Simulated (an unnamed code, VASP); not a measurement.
## Cross-check of Fe between VASP and the unnamed code

Wanted: the spread between two codes on one cell, functional and k mesh. The cell is taken from a series of VASP runs on this material, whose earlier steps may have relaxed, scaled or displaced it; both programs get it as it stands.

Calculated with the unnamed code; plane waves, with VASP 6.6.1 beside it; single point at PBE.

### 1. Starting point

The structure is cubic, space group Im-3m (No. 229). The conventional cell has a = 2.886 Å, b = 2.886 Å, c = 2.886 Å, α = 90.00°, β = 90.00°, γ = 90.00°. Nearest to Fe lie 8 Fe at 2.50 Å.

As a file:

```xyz
2
Lattice="-2.8860 2.8860 2.8860 0.0000 0.0000 2.8860 0.0000 2.8860 0.0000" Properties=species:S:1:pos:R:3 pbc="T T T"
Fe    0.0000    0.0000    0.0000
Fe   -1.4430    1.4430    1.4430
```

### 2. VASP: single point, PBE

With cell and atoms fixed, the geometry can't cause a difference; cores, projectors, grids and the points listed under the comparison can.

Lines of VASP's logs that name or quote its potential files are left out.

The input, INCAR:

```
SYSTEM = Fe
PREC = Accurate
ENCUT = 350
EDIFF = 1E-06
NELM = 150
ISMEAR = -1
SIGMA = 0.15
LREAL = .FALSE.
ALGO = Normal
GGA = PE
ISPIN = 2
MAGMOM = 2.8 -2.8
LMAXMIX = 4
LORBIT = 11
LWAVE = .FALSE.
LCHARG = .TRUE.
KPAR = 4
AMIX = 0.2
BMIX = 1E-04
AMIX_MAG = 0.8
BMIX_MAG = 1E-04
```

The input, POSCAR:

```
Fe
1.0
   -2.8860000000      2.8860000000      2.8860000000
    0.0000000000      0.0000000000      2.8860000000
    0.0000000000      2.8860000000      0.0000000000
Fe
2
Direct
    0.0000000000      0.0000000000      0.0000000000
    0.5000000000      0.0000000000      0.0000000000
```

The input, KPOINTS:

```
Automatic mesh
0
Gamma
11 22 22
0 0 0
```

PAW data sets: Fe (PBE family, release 64).

Started as:

```
mpirun -np 4 vasp_std
```

Numbers of over 12 decimals in the logs are rounded to 6 here.

Log:

```text
[banner, memory and clock lines left out]
running    4 mpi-ranks, on    1 nodes
 distrk:  each k-point on    1 cores,    4 groups
 distr:  one band on    1 cores,    1 groups

 POSCAR found type information on POSCAR Fe
 POSCAR found :  1 types and       2 ions
 LDA part: xc-table for (Slater+PW92), standard interpolation
 POSCAR, INCAR and KPOINTS ok, starting setup
 FFT: planning ... GRIDC
 FFT: planning ... GRID_SOFT
 FFT: planning ... GRID
 WAVECAR not read
 entering main loop
       N       E                     dE             d eps       ncg     rms          rms(c)
DAV:   1     0.714994723552E+02    0.71499E+02   -0.58693E+03  8864   0.126E+03
DAV:   2    -0.153751416997E+02   -0.86875E+02   -0.81005E+02  8836   0.277E+02
DAV:   3    -0.183494145923E+02   -0.29743E+01   -0.26011E+01  9912   0.638E+01
DAV:   4    -0.184248143704E+02   -0.75400E-01   -0.71506E-01  9116   0.909E+00
DAV:   5    -0.184257296892E+02   -0.91532E-03   -0.91129E-03  9504   0.825E-01    0.153E+01
DAV:   6    -0.160143442491E+02    0.24114E+01   -0.64362E+00  9032   0.476E+01    0.662E+00
DAV:   7    -0.157481409176E+02    0.26620E+00   -0.16043E+00  8948   0.225E+01    0.362E+00
DAV:   8    -0.157300937362E+02    0.18047E-01   -0.26444E-02  8792   0.313E+00    0.264E+00
DAV:   9    -0.157139193534E+02    0.16174E-01   -0.27687E-03 11164   0.701E-01    0.122E+00
DAV:  10    -0.157076640385E+02    0.62553E-02   -0.14098E-02  8744   0.232E+00    0.109E-01
DAV:  11    -0.157076184083E+02    0.45630E-04   -0.12888E-04  8800   0.186E-01    0.480E-02
DAV:  12    -0.157076084380E+02    0.99703E-05   -0.48893E-05  8988   0.141E-01    0.145E-02
DAV:  13    -0.157076165206E+02   -0.80826E-05   -0.10749E-05  9544   0.596E-02    0.402E-03
DAV:  14    -0.157076190866E+02   -0.25660E-05   -0.72150E-07  4376   0.164E-02    0.140E-03
DAV:  15    -0.157076178603E+02    0.12263E-05   -0.20890E-07  4392   0.555E-03    0.948E-04
DAV:  16    -0.157076170833E+02    0.77707E-06   -0.34369E-08  4376   0.289E-03
   1 F= -.15707617E+02 E0= -.15510219E+02  d E =-.394797E+00  mag=     0.0000
```

From OUTCAR (step 2):

```text
ion  position               nearest neighbor table
   1  0.000  0.000  0.000-   2 2.50   2 2.50   2 2.50   2 2.50   2 2.50   2 2.50   2 2.50   2 2.50

  LATTYP: Found a simple cubic cell.
 ALAT       =     2.8860000000

 Subroutine GETGRP returns: Found 48 space group operations
 (whereof 48 operations were pure point group operations)

The static configuration has the point symmetry O_h .

 Found    182 irreducible k-points:

   k-points           NKPTS =    182   k-points in BZ     NKDIM =    182   number of bands    NBANDS=     12

   dimension x,y,z NGX =    32 NGY =   18 NGZ =   18
   dimension x,y,z NGXF=    64 NGYF=   36 NGZF=   36

   ENCUT  =  350.0 eV  25.72 Ry    5.07 a.u.   7.63  4.40  4.40*2*pi/ulx,y,z

   NELECT =      16.0000    total number of electrons

 k-points in reciprocal lattice and weights: Automatic mesh
   0.00000000  0.00000000  0.00000000       0.000
   0.09090909  0.00000000  0.00000000       0.001
   0.18181818  0.00000000  0.00000000       0.001
   0.27272727  0.00000000  0.00000000       0.001
   0.36363636  0.00000000  0.00000000       0.001
   0.45454545  0.00000000  0.00000000       0.001
   0.00000000  0.04545455  0.00000000       0.002
   0.18181818  0.04545455  0.00000000       0.005
   0.27272727  0.04545455  0.00000000       0.005
[...]
0.36363636  0.45454545  0.45454545       0.002
   0.45454545  0.50000000  0.45454545       0.001

 average (electrostatic) potential at core
       1 -43.9282       2 -43.9282

 E-fermi :   5.5959

 spin component 1
 k-point     1 :       0.0000    0.0000    0.0000
  band No.  band energies     occupation
    ...
      2       1.4300      1.00000
      3       1.4300      1.00000
      4       3.7047      1.00000
      5       3.7047      1.00000
      6       3.7047      1.00000
      7       5.6467      0.41610
      8       5.6467      0.41610
      9       6.5777      0.00143
     10       6.5777      0.00143
     11       6.5777      0.00143
    ...

 k-point     2 :       0.0909    0.0000    0.0000
  band No.  band energies     occupation
    ...
      3       1.4963      1.00000
      4       3.6920      1.00000
      5       3.6920      1.00000
      6       3.7410      1.00000
      7       5.5768      0.53174
      8       5.6734      0.37358
      9       6.4386      0.00362
     10       6.4386      0.00362
     11       6.5375      0.00187
     12      13.8816      0.00000

 k-point     3 :       0.1818    0.0000    0.0000
  band No.  band energies     occupation
    ...
      3       1.6872      1.00000
      4       3.6608      1.00000
      5       3.6608      1.00000
      6       3.8442      0.99999
      7       5.3752      0.81329
      8       5.7407      0.27579
      9       6.0926      0.03520
     10       6.0926      0.03520
     11       6.4243      0.00398
     12      11.8610      0.00000

 k-point     4 :       0.2727    0.0000    0.0000
  band No.  band energies     occupation
    ...
      3       1.9771      1.00000
      4       3.6272      1.00000
      5       3.6272      1.00000
      6       3.9949      0.99998
      7       5.0701      0.97084
      8       5.6834      0.35825
      9       5.6834      0.35825
     10       5.8031      0.20077
     11       6.2600      0.01180
     12       9.8377      0.00000

 k-point     5 :       0.3636    0.0000    0.0000
  band No.  band energies     occupation
    ...
      5       3.6056      1.00000
      6       4.1558      0.99993
      7       4.7219      0.99706
      8       5.3362      0.84962
      9       5.3362      0.84961
     10       5.7733      0.23458
     11       6.0866      0.03658
     12       8.2510      0.00000

 k-point     6 :       0.4545    0.0000    0.0000
  band No.  band energies     occupation
    ...
      5       3.5985      1.00000
      6       4.2669      0.99986
      7       4.4558      0.99950
      8       5.1378      0.95495
      9       5.1378      0.95495
     10       5.6120      0.47324
     11       5.9680      0.07725
     12       7.4559      0.00000

  Total       -1.6461879     -1.6461879     -1.6461879     -0.0000000     -0.0000000     -0.0000000
  in kB     -109.7238425   -109.7238425   -109.7238425     -0.0000000     -0.0000000     -0.0000000
  external PRESSURE =    -109.7238425 kB  Pullay stress =       0.0000000 kB

  energy-cutoff  :      350.00
  volume of cell :       24.04
      direct lattice vectors                 reciprocal lattice vectors
    -2.886000000  2.886000000  2.886000000    -0.346500347  0.000000000  0.000000000
     0.000000000  0.000000000  2.886000000     0.346500347  0.000000000  0.346500347
     0.000000000  2.886000000  0.000000000     0.346500347  0.346500347  0.000000000

 POSITION                                       TOTAL-FORCE (eV/Angst)
 -----------------------------------------------------------------------------------
      0.00000      0.00000      0.00000         0.000000      0.000000      0.000000
     -1.44300      1.44300      1.44300        -0.000000     -0.000000     -0.000000
 -----------------------------------------------------------------------------------
    total drift:                                0.000000     -0.000000      0.000000

  FREE ENERGIE OF THE ION-ELECTRON SYSTEM (eV)
  ---------------------------------------------------
  free  energy   TOTEN  =       -15.7076170833 eV

  energy  without entropy=      -15.3128204662  energy(sigma->0) =      -15.51021877

 total charge
# of ion       s       p       d       tot
------------------------------------------
    1        0.471   0.497   6.184   7.152
    2        0.471   0.497   6.184   7.152
--------------------------------------------------
tot          0.942   0.994  12.367  14.304

 magnetization (x)
# of ion       s       p       d       tot
[... the rest is left out ...]

[... 1 further part left out ...]
```

The magnetic state follows from one typed start and may not be the lowest. LASPH is off, so gradient terms of the non-spherical density inside the spheres are left out; for open d or f shells this can shift gaps and moments.

[end of part 1 of 2]

[Lines on the potential files, build, host, timing and source positions are cut from VASP's logs without a mark.]

[Logs are printed without paths, hosts, clocks, repeated set-up lines and the standing remarks that a program may print on its own settings, such as how far it seeks lower states.]

[Hosts, paths, dates, database ids (printed as entryN), source tags and the programs' standing remarks are cut or masked in the printed files.]
